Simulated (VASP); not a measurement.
# IrRh3 (Pm-3m) in VASP: single point with r2SCAN

Aim: the single point of IrRh3 with r2SCAN.

All numbers are computed with VASP 6.6.1; they aren't measurements. Logs are shortened: lines on timing, memory, paths and dates and some standing lists are left out, and cuts for length are marked.

### 1 The cell of the first run

Symmetry: Pm-3m, No. 221, cubic system. Conventional cell: a = 3.810 Å, b = 3.810 Å, c = 3.810 Å, α = 90.00°, β = 90.00°, γ = 90.00°. Ir (site symmetry m-3m) has 12 Rh at 2.69 Å within 3.6 Å. Within 3.6 Å of Rh (site symmetry 4/mmm) lie 4 Ir at 2.69 Å and 8 Rh at 2.69 Å.

### 2 Single point, r2SCAN

The input, POSCAR:

```
IrRh3
1.0
    3.8097884838      0.0000000000      0.0000000000
    0.0000000000      3.8097884838      0.0000000000
    0.0000000000      0.0000000000      3.8097884838
Ir Rh
1 3
Direct
    0.0000000000      0.0000000000      0.0000000000
    0.0000000000      0.5000000000      0.5000000000
    0.5000000000      0.0000000000      0.5000000000
    0.5000000000      0.5000000000      0.0000000000
```

The input, INCAR.step1:

```
PREC = Accurate
ENCUT = 550
ISMEAR = 1
SIGMA = 0.1
LREAL = False
LASPH = True
NELM = 120
NBANDS = 35
GGA = PE
ALGO = Normal
EDIFF = 1E-5
LWAVE = True
LCHARG = False
GGA_COMPAT = False
```

The input, INCAR.step2:

```
PREC = Accurate
ENCUT = 550
EDIFF = 1E-6
ISMEAR = 1
SIGMA = 0.1
LREAL = False
LASPH = True
NELM = 120
ALGO = Normal
ISIF = 2
LWAVE = False
LCHARG = True
METAGGA = R2SCAN
LMIXTAU = True
LELF = True
LVHAR = True
NBANDS = 35
ISTART = 1
GGA_COMPAT = False
```

The input, KPOINTS:

```
regular mesh
0
Gamma
  5 5 5
```

Potentials or basis: VASP PAW PBE potentials, release 64 (Ir, Rh_pv).

The run is started by

```bash
$ cat potpaw_PBE.64/Ir/POTCAR potpaw_PBE.64/Rh_pv/POTCAR > POTCAR
$ cp INCAR.step1 INCAR
$ mpirun -np 1 vasp_std > vasp.out
$ cp INCAR.step2 INCAR
$ mpirun -np 1 vasp_std > vasp.out
```

OUTCAR:

```text
PREC = Accurate
   ENCUT = 550
   EDIFF = 1E-6
   ISMEAR = 1
   LREAL = False
   LASPH = True
   NELM = 120
   ISIF = 2
   METAGGA = R2SCAN
   ISTART = 1

 ion  position               nearest neighbor table
   1  0.000  0.000  0.000-   2 2.69   3 2.69   4 2.69   2 2.69   3 2.69   2 2.69   4 2.69   2 2.69
                             3 2.69   4 2.69   3 2.69   4 2.69
   2  0.000  0.500  0.500-   1 2.69   3 2.69   4 2.69   1 2.69   4 2.69   1 2.69   3 2.69   1 2.69
                             3 2.69   4 2.69   4 2.69   3 2.69
   3  0.500  0.000  0.500-   1 2.69   2 2.69   4 2.69   1 2.69   4 2.69   2 2.69   4 2.69   4 2.69
                             1 2.69   2 2.69   1 2.69   2 2.69
   4  0.500  0.500  0.000-   1 2.69   2 2.69   3 2.69   2 2.69   3 2.69   1 2.69   3 2.69   3 2.69
                             1 2.69   2 2.69   2 2.69   1 2.69

  LATTYP: Found a simple cubic cell.
 ALAT       =     3.8097884838

  Lattice vectors:

 A1 = (   3.8097884838,   0.0000000000,   0.0000000000)
 A2 = (   0.0000000000,   3.8097884838,   0.0000000000)
 A3 = (   0.0000000000,   0.0000000000,   3.8097884838)

Analysis of symmetry for initial positions (statically):
=====================================================================
 Subroutine PRICEL returns:
 Original cell was already a primitive cell.

 Routine SETGRP: Setting up the symmetry group for a
 simple cubic supercell.

 Subroutine GETGRP returns: Found 48 space group operations
 (whereof 48 operations were pure point group operations)
 out of a pool of 48 trial point group operations.

The static configuration has the point symmetry O_h .

Analysis of symmetry for dynamics (positions and initial velocities):
=====================================================================
 Subroutine PRICEL returns:
 Original cell was already a primitive cell.

 Routine SETGRP: Setting up the symmetry group for a
 simple cubic supercell.

 Subroutine GETGRP returns: Found 48 space group operations
 (whereof 48 operations were pure point group operations)
 out of a pool of 48 trial point group operations.

The dynamic configuration has the point symmetry O_h .

 Subroutine INISYM returns: Found 48 space group operations
 (whereof 48 operations are pure point group operations),
 and found     1 'primitive' translations
[... 79 lines left out ...]
   LNONCOLLINEAR =      F non collinear calculations
   LSORBIT =      F    spin-orbit coupling
   LASPH  =      T    aspherical Exc in radial PAW
   ENCUT  =  550.0 eV  40.42 Ry    6.36 a.u.   7.29  7.29  7.29*2*pi/ulx,y,z
   NELM   =    120;   NELMIN=  2; NELMDL=  0     # of ELM steps
   EDIFF  = 0.1E-05   stopping-criterion for ELM
   LREAL  =      F    real-space projection
   EDIFFG = 0.1E-04   stopping-criterion for IOM
   NSW    =      0    number of steps for IOM
   IBRION =     -1    ionic relax: 0-MD 1-quasi-New 2-CG
   NFREE  =      0    steps in history (QN), initial steepest desc. (CG)
   ISIF   =      2    stress and relaxation
   ISYM   =      2    0-nonsym 1-usesym 2-fastsym
   POTIM  = 0.5000    time-step for ionic-motion
   TEBEG  =    0.0;   TEEND  =   0.0 temperature during run
   PSTRESS=    0.0 pullay stress
   NELECT =      54.0000    total number of electrons
   NUPDOWN=      -1.0000    fix difference up-down
   EMIN   =  10.00;   EMAX   =-10.00  energy-range for DOS
   EFERMI =   0.00;   METHOD = LEGACY
   ISMEAR =     1;   SIGMA  =   0.10  broadening in eV -4-tet -1-fermi 0-gaus
   EFERMI_NEDOS =   21; number of points for ismear=-14 and -15
   IALGO  =     38    algorithm
   IMIX   =      4    mixing-type and parameters
     AMIX     =   0.40;   BMIX     =  1.00
     AMIX_MAG =   1.60;   BMIX_MAG =  1.00
  volume/ion in A,a.u.               =      13.82        93.29
  Fermi-wavevector in a.u.,A,eV,Ry     =   1.624196  3.069286 35.892360  2.638014
  Thomas-Fermi vector in A             =   2.717523
   LORBIT       =      0    0 simple, 1 ext, 2 COOP (PROOUT), +10 PAW based schemes
   METAGGA = R2SCAN    functional components
   LHFCALC =     F    Hartree Fock is set to
   AEXX    =    0.0000 exact exchange contribution
   IVDW    =     0    specifies the selected vdW correction
   LEPSILON=     F    determine dielectric tensor
   LRPA    =     F    only Hartree local field effects (RPA)
 non-spin polarized calculation
 Methfessel and Paxton  Order N= 1 SIGMA  =   0.10
  energy-cutoff  :      550.00
  volume of cell :       55.30
 maximum number of plane-waves:      1647
 NGX is ok and might be reduce to    30
   NGX = 15   NGY = 15   NGZ = 15

 number of electron      54.0000007 magnetization

 Free energy of the ion-electron system (eV)
  ---------------------------------------------------
  ext. energy  EPLUGINS =         0.00000000
  ---------------------------------------------------
  free energy    TOTEN  =      -124.91106645 eV

  energy without entropy =     -124.90589258  energy(sigma->0) =     -124.90934183

 E-fermi :  11.3621     XC(G=0): -15.2563

 val. band max:       11.3339570243   @ k =   0.2000   0.2000   0.0000
 cond. band min:      11.3932379769   @ k =   0.2000   0.2000   0.0000
 fundamental gap:      0.0592809526
 Fermi energy:        11.3621263052

 k-point     1 :       0.0000    0.0000    0.0000
  band No.  band energies     occupation
      1     -37.1767      2.00000
      2     -37.1767      2.00000
      3     -37.1767      2.00000
      4     -36.8556      2.00000
      5     -36.8556      2.00000
      6     -36.8556      2.00000
[... 369 lines left out ...]
     34      18.9351      0.00000
     35      20.8709      0.00000

------------------------ aborting loop because EDIFF is reached ----------------------------------------

  FORCE on cell =-STRESS in cart. coord.  units (eV):
  Direction    XX          YY          ZZ          XY          YZ          ZX
  --------------------------------------------------------------------------------------
  -------------------------------------------------------------------------------------
  Total        0.4221539      0.4221539      0.4221539     -0.0000000      0.0000000     -0.0000000
  in kB       12.2314743     12.2314743     12.2314743     -0.0000000      0.0000000     -0.0000000
  external PRESSURE =      12.2314743 kB  Pullay stress =       0.0000000 kB

 VOLUME and BASIS-vectors are now :
 -----------------------------------------------------------------------------
  energy-cutoff  :      550.00
  volume of cell :       55.30
      direct lattice vectors                 reciprocal lattice vectors
     3.809788484  0.000000000  0.000000000     0.262481764  0.000000000  0.000000000
     0.000000000  3.809788484  0.000000000     0.000000000  0.262481764  0.000000000
     0.000000000  0.000000000  3.809788484     0.000000000  0.000000000  0.262481764

 POSITION                                       TOTAL-FORCE (eV/Angst)
 -----------------------------------------------------------------------------------
      0.00000      0.00000      0.00000         0.000000      0.000000      0.000000
      0.00000      1.90489      1.90489         0.000000      0.000000      0.000000
      1.90489      0.00000      1.90489         0.000000      0.000000      0.000000
      1.90489      1.90489      0.00000         0.000000      0.000000      0.000000
 -----------------------------------------------------------------------------------
    total drift:                                0.000000      0.000000     -0.000000

  FREE ENERGIE OF THE ION-ELECTRON SYSTEM (eV)
  ---------------------------------------------------
  free  energy   TOTEN  =      -124.9110664531 eV

  energy  without entropy=     -124.9058925774  energy(sigma->0) =     -124.90934183
```

OUTCAR.step1:

```text
PREC = Accurate
   ENCUT = 550
   ISMEAR = 1
   LREAL = False
   LASPH = True
[... 595 lines left out ...]
      0.00000      0.00000      0.00000         0.000000      0.000000      0.000000
      0.00000      1.90489      1.90489         0.000000      0.000000      0.000000
      1.90489      0.00000      1.90489         0.000000      0.000000      0.000000
      1.90489      1.90489      0.00000         0.000000      0.000000      0.000000
 -----------------------------------------------------------------------------------
    total drift:                                0.000000      0.000000     -0.000000

  FREE ENERGIE OF THE ION-ELECTRON SYSTEM (eV)
  ---------------------------------------------------
  free  energy   TOTEN  =       -30.7185083510 eV

  energy  without entropy=      -30.7165115040  energy(sigma->0) =      -30.71784274
```

OSZICAR.step1:

```text
N       E                     dE             d eps       ncg     rms          rms(c)
DAV:   1     0.680638793780E+03    0.68064E+03   -0.32964E+04   716   0.182E+03
DAV:   2    -0.791585824634E+01   -0.68855E+03   -0.67022E+03   703   0.552E+02
DAV:   3    -0.323139685167E+02   -0.24398E+02   -0.23463E+02   772   0.114E+02
DAV:   4    -0.327969102192E+02   -0.48294E+00   -0.48120E+00   745   0.156E+01
DAV:   5    -0.328072036534E+02   -0.10293E-01   -0.10292E-01   793   0.238E+00    0.228E+01
DAV:   6    -0.309092557207E+02    0.18979E+01   -0.48871E+00   750   0.188E+01    0.849E+00
DAV:   7    -0.309760015205E+02   -0.66746E-01   -0.11461E+00   945   0.113E+01    0.523E+00
DAV:   8    -0.307298523339E+02    0.24615E+00   -0.73694E-01   921   0.777E+00    0.240E+00
DAV:   9    -0.307189540553E+02    0.10898E-01   -0.31791E-02   730   0.149E+00    0.367E-01
DAV:  10    -0.307185159001E+02    0.43816E-03   -0.74693E-04   839   0.259E-01    0.529E-02
DAV:  11    -0.307185083510E+02    0.75491E-05   -0.60072E-05   666   0.492E-02
   1 F= -.30718508E+02 E0= -.30717843E+02  d E =-.199685E-02
```

It took 1.8 min on 1 thread of Intel Xeon (Emerald Rapids), shared host; peak memory 0.18 GiB.

What came out:

```yaml
Free_energy: -124.9111 eV
Pressure: 1.2 GPa
Band_gap_on_the_k_mesh: zero (bands 27 and 28 overlap by 1.65 eV)
```

Levels at points of the mesh, in eV from the Fermi level:
| k point | band 24 | band 25 | band 26 | band 27 | band 28 | band 29 | band 30 | band 31 |
| --- | --- | --- | --- | --- | --- | --- | --- | --- |
| (0.00, 0.00, 0.00) | 0.70 | 0.87 | 0.87 | 0.87 | 1.44 | 1.44 | 1.44 | 3.04 |

Caveat: the PAW data sets were made with another functional, which shifts forces and pressure a little; spin-orbit coupling is left out, which moves the levels of the heavy elements.

The gap in the log of VASP goes by the Fermi energy; the results here count the filled bands.